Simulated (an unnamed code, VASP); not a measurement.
# Sr3SnO in two plane-wave programs, part 2 of 2

One calculation is typed for both programs; each brings its own data sets and cutoff. How far apart do they land? The cell is taken from a series of VASP runs on this material, whose earlier steps may have relaxed, scaled or displaced it; both programs get it as it stands.

VASP 6.6.1 and the unnamed code.

So far: The structure; VASP: relaxation of cell and atoms, LDA.

## (3) the unnamed code: relaxation of cell and atoms, LDA

Level of this step: the unnamed code beside VASP: Kohn-Sham DFT, plane waves, LDA (unnamed code).

The unnamed code runs on its default PAW (the set named soft_2) files.

The same cell, functional (in two slightly different forms), mesh and smearing now go to the unnamed code, which takes its cutoff from its data sets.

Contents of input.yaml:

```yaml
crystal:
  lattice:
    - [5.0334964805, 0.0, 0.0]
    - [0.0, 5.0334964805, 0.0]
    - [0.0, 0.0, 5.0334964805]
  atoms:
    - { symbol: Sn, position: [0.0, 0.0, 0.0] }
    - { symbol: Sr, position: [0.5, 0.5, 0.0] }
    - { symbol: Sr, position: [0.0, 0.5, 0.5] }
    - { symbol: Sr, position: [0.5, 0.0, 0.5] }
    - { symbol: O, position: [0.5, 0.5, 0.5] }
hamiltonian:
  xc: lda
  pseudopotentials: { kind: paw }
kpoints:
  mp_grid: { grid: [6, 6, 6] }
scf:
  occupations: { method: methfessel_paxton, width: 0.15 }
relax:
  f_tol: 0.01
  max_steps: 60
  cell: { stress_tol: 0.05 }
output:
  forces: true
  stress: true
```

Command:

```console
dft run input.yaml --threads 4 --pin off --max-ram 9216MiB --backend cpu --events-out ev --progress --plain --runs-dir out
```

Numbers of over 12 decimals in the logs are rounded to 6 here.

Log:

```text
Engine: dft, aarch64-unknown-linux-gnu
Pseudopotentials: kind: paw
Pseudopotential: Sn, paw, valence charge 14, recommended cutoff 420 eV (normal), Sn.paw
Pseudopotential: Sr, paw, valence charge 10, recommended cutoff 420 eV (normal), Sr.paw
Pseudopotential: O, paw, valence charge 6, recommended cutoff 420 eV (normal), O.paw
Functional definition: SPW92
  exchange = slater_x
  correlation = pw_c
Crystal: 5 atoms, lattice volume = 127.529 Å³
Basis set: ecut = 420 eV, 2517 PW (Γ)
Bands: 30, of which v1, the nominal top of the filled ones, is band 25 counted from 1 (24 counted from 0)
Symmetry: 48 space group operations
Space group: Pm-3m (ITA 221), of the structure as read, at distance tolerance 5.0e-5 Å
k-points: 20 of 216
Non-local potential: Sn, projectors of the file, l = 0: 2, l = 1: 2, l = 2: 2, l = 3: 2
Non-local potential: Sr, projectors of the file, l = 0: 3, l = 1: 2, l = 2: 2
Non-local potential: O, projectors of the file, l = 0: 2, l = 1: 2, l = 2: 1
PAW form: soft (Blöchl's): semilocal exchange-correlation on the pseudo side does not see the compensation charge
PAW frozen core: Sn, regenerated for the run's functional, and the local potential with it (the file was generated under x = pbe(κ = 0.804, μ = 0.219515), c = pbe(β = 0.066725))
PAW frozen core: Sr, regenerated for the run's functional, and the local potential with it (the file was generated under x = pbe(κ = 0.804, μ = 0.219515), c = pbe(β = 0.066725))
PAW frozen core: O, regenerated for the run's functional, and the local potential with it (the file was generated under x = pbe(κ = 0.804, μ = 0.219515), c = pbe(β = 0.066725))
PAW one-centre angular grid: Sn, 590 points (default); XC on 64 Gauss nodes
PAW one-centre angular grid: Sr, 110 points (default); XC on 64 Gauss nodes
PAW one-centre angular grid: O, 110 points (default); XC on 64 Gauss nodes
Initial density: superposition of atomic densities (neutral atoms: chi_scale 0, normalization atom), corrected by the library's trained network
Initial wavefunctions: pseudopotential atomic-orbital guess
Functional: x = slater, c = lda
SCF iter   1: F=—  HF=-16773.463612 eV  |F-HF|=—  |Δ(HF+E_count)|=         —  Δρ=1.02e-2  dr2=1.37e-1  ethr=1.77e-3  ⟨swp⟩=9.2  Hψ=3323  notcnv=0
preconditioner: auto → Resta (q_TF=auto, 2.334 Å⁻¹)  ε∞=3.0  [insulator: Δε(μ)=0.247 eV  Ē_g=15.537 eV  σ=0.150 eV  W_gap=0.87  n_scr=26 (ndim 8)  ℏωp=21.8 eV  f_vac=0.000  D(μ)=0.20/eV (n_scr^D=0)  ε∞_Penn≈3.0]
SCF iter   2: F=—  HF=-16773.437816 eV  |F-HF|=—  |Δ(HF+E_count)|=   2.58e-2  S|Δr|=    0.00e0  Δρ=6.02e-3  dr2=2.71e-2  ethr=2.75e-4  ⟨swp⟩=2.2  Hψ=1150  notcnv=0  defer=3
SCF iter   3: F=—  HF=-16773.431620 eV  |F-HF|=—  |Δ(HF+E_count)|=   6.20e-3  S|Δr|=    0.00e0  Δρ=1.81e-3  dr2=2.31e-3  ethr=5.42e-5  ⟨swp⟩=2.0  Hψ=867  notcnv=0  defer=3
SCF iter   4: F=—  HF=-16773.430983 eV  |F-HF|=—  |Δ(HF+E_count)|=   6.37e-4  S|Δr|=    0.00e0  Δρ=2.89e-4  dr2=9.36e-5  ethr=4.63e-6  ⟨swp⟩=2.0  Hψ=1024  notcnv=0  defer=3
SCF iter   5: F=—  HF=-16773.430973 eV  |F-HF|=—  |Δ(HF+E_count)|=   9.72e-6  S|Δr|=    0.00e0  Δρ=9.98e-5  dr2=1.53e-5  ethr=1.87e-7  ⟨swp⟩=2.0  Hψ=1042  notcnv=0  defer=2
SCF iter   6: F=—  HF=-16773.430967 eV  |F-HF|=—  |Δ(HF+E_count)|=   6.74e-6  S|Δr|=    0.00e0  Δρ=3.58e-5  dr2=1.59e-6  ethr=3.07e-8  ⟨swp⟩=2.0  Hψ=1019  notcnv=0  defer=2
SCF iter   7: F=-16773.430966 eV  HF=-16773.430966 eV  |F-HF|=1.25e-9  |Δ(HF+E_count)|=   4.76e-7  S|Δr|=    0.00e0  Δρ=3.89e-6  dr2=1.63e-8  ethr=2.00e-10  ⟨swp⟩=4.2  Hψ=2850  notcnv=0
SCF 1 converged in 7 iterations: F = -16773.430966 eV  dr2 = 1.63e-8
  greatest PAW one-centre occupation: 0.991 electrons in one spin orbital (limit 2), on the Sn atom at site 0 (counted from 0), in its partial waves of l = 2
relax step   1: F+E_penalty+E_count = -16773.43096610 eV  Δ(F+E_penalty+E_count) = +0.000e0 eV  max|allowed force component| = 5.559e-29 eV/Å  Δτ_max = 0.0000 Å  P = -0.300 GPa  Ω = 127.529 Å³  (7 SCF iters, dr2 threshold 1.00e-7 eV, accepted)
[...]
relax step   2: F+E_penalty+E_count = -16773.43233108 eV  Δ(F+E_penalty+E_count) = -1.365e-3 eV  max|allowed force component| = 1.972e-29 eV/Å  Δτ_max = 0.0000 Å  P = +0.203 GPa  Ω = 126.384 Å³  energy of the carried Pulay correction = +1.001e-3 eV  (4 SCF iters, dr2 threshold 2.25e-7 eV, accepted)
[...]
relax step   3: F+E_penalty+E_count = -16773.43221368 eV  Δ(F+E_penalty+E_count) = +1.174e-4 eV  max|allowed force component| = 1.326e-29 eV/Å  Δτ_max = 0.0000 Å  P = -0.002 GPa  Ω = 126.843 Å³  energy of the carried Pulay correction = +5.985e-4 eV  (5 SCF iters, dr2 threshold 1.03e-7 eV, accepted)
[...]
relax step   4: F+E_penalty+E_count = -16773.43168522 eV  Δ(F+E_penalty+E_count) = +5.285e-4 eV  max|allowed force component| = 1.133e-29 eV/Å  Δτ_max = 0.0000 Å  P = -0.009 GPa  Ω = 126.843 Å³  stress off target by 9.08e-3 GPa  SCF on the basis re-selected at this cell (its energy is not comparable with the rows above)  (6 SCF iters)
basis re-selected at this cell: Δ(F+E_penalty+E_count) = +5.285e-4 eV, ΔP = -0.007 GPa vs the last step (what re-selecting the basis moved, of the pressure what is left beyond the Pulay correction that the steps carried, after the strain that the cell walked since its last selection, with what the two solves' SCF thresholds leave and, on support functions, any second-order correction that the steps lacked; it is no m [...]
SCF converged after 6 iterations
Stability not checked: this state was not tested for a lower state beside it, because cold or Methfessel-Paxton smearing, or corrected tetrahedra, fill the levels in a way that the test cannot read (fill_not_monotonic; see scf.lower_state_search)
Free energy (F): -16773.431685 eV
Harris-Foulkes:  -16773.431685 eV  (|F-HF|=0.00e0)
Internal energy: -16773.432109 eV  (E = F + TS)
E sigma→0 (E₀):  -16773.431791 eV
Entropy (-TS):   0.000424 eV (0.085 meV/atom)
Fermi energy:    9.715250 eV
--- Per-component energies (eV) ---
  E_band       = -332.106173
  E_kinetic    = 1105.313800
  E_local      = -3146.798378  (includes V_loc(G=0)·N_el)
  E_nonlocal   = 640.830140
  E_hartree    = 1137.463228
  E_xc         = -969.120418
  E_vxc        = -681.224245  (∫ρ·V_xc dr)
  E_paw        = -11935.014668  (= ΣΔE_a)
  E_vpaw       = -525.156406  (= ΣTr[D̂ρ^β])
  E_aug_tail   = 0.002475  (compensation charges beyond the density's cutoff)
  E_ewald      = -3607.512512
  E_core_change = 1.404226  (= ΣΔE_core)
  E_smearing   = 0.000424  (= −TS)
  E_closure    = -0.000000  (closes the sum)
  Σ components = -16773.431685   (vs F -16773.431685, Δ=0.00e0)
--- Forces (eV/Å), atoms counted from 1 ---
  atom   1  Sn    -0.00000000     0.00000000    -0.00000000
  atom   2  Sr    -0.00000000    -0.00000000     0.00000000
  atom   3  Sr    -0.00000000     0.00000000     0.00000000
  atom   4  Sr     0.00000000    -0.00000000    -0.00000000
  atom   5  O      0.00000000     0.00000000     0.00000000
  max |Σ_I F_I| component: 7.89e-30 eV/Å
--- Stress (GPa, compression-positive) ---
       -0.009078      -0.000000      -0.000000
       -0.000000      -0.009078       0.000000
       -0.000000       0.000000      -0.009078
  P = ⅓ Tr σ = -0.0091 GPa (-0.091 kbar)
--- Relaxed structure (3 steps of the walk, 3 accepted, 1 SCFs on fresh bases) ---
  F+E_penalty+E_count = -16773.43168522 eV   max|allowed force component| = 1.133e-29 eV/Å   (the final SCF, on the basis selected at the relaxed cell)
  cell:  # Å, volume = 126.8434 Å³
    - [5.024459, 0, 0]
    - [0, 5.024459, 0]
    - [0, 0.0, 5.024459]
  atoms:
    - { symbol: Sn, position: [0, 0, 0] }
    - { symbol: Sr, position: [0.500000, 0.500000, 0] }
    - { symbol: Sr, position: [0, 0.500000, 0.500000] }
    - { symbol: Sr, position: [0.500000, 0, 0.500000] }
    - { symbol: O, position: [0.500000, 0.500000, 0.500000] }
```

Elapsed: 4.1 s, on 4 threads of Arm Neoverse V2, shared host; peak memory 0.44 GiB.

## (4) Side by side

Known differences besides the potentials themselves: the two LDA forms differ slightly; both relaxations stop at a tolerance, which leaves soft axes loose, and VASP keeps its plane-wave basis; the cutoff is 420 eV in the unnamed code and 520 eV in VASP; VASP's log shows a relativistic correction to its local exchange, the unnamed code's none; the unnamed code adds a Pulay correction to the stress that steers its cell, VASP none. Total energies have different zeros and are not compared.

Compared:

```
                                         quantity  unnamed   VASP  difference
                                      volume (Å³)  126.84  127.53     -0.54 %
edge a after relaxation, in the typed setting (Å)   5.024   5.034     -0.18 %
```

The walks stopped with -0.01 GPa left in the unnamed code and 0.01 GPa in VASP; each walk ends within a tolerance, so the volume difference is uncertain by about these residues over the bulk modulus, most in soft cells.

## (5) Outcome

| Quantity | Value |
| --- | --- |
| difference in volume (relaxation of cell and atoms, LDA) | -0.54 % |

What this shows: The difference in volume is -0.54 % (relaxation of cell and atoms, LDA), within the 1.2 % picked in this series as the mark of a large difference, as far as the stopping tolerances let one tell. How closely two codes agree says nothing of how well the functional describes the real material.

[Lines on the potential files, build, host, timing and source positions are cut from VASP's logs without a mark.]

[Logs are printed without paths, hosts, clocks, repeated set-up lines and the standing remarks that a program may print on its own settings, such as how far it seeks lower states.]

[Hosts, paths, dates, database ids (printed as entryN), source tags and the programs' standing remarks are cut or masked in the printed files.]
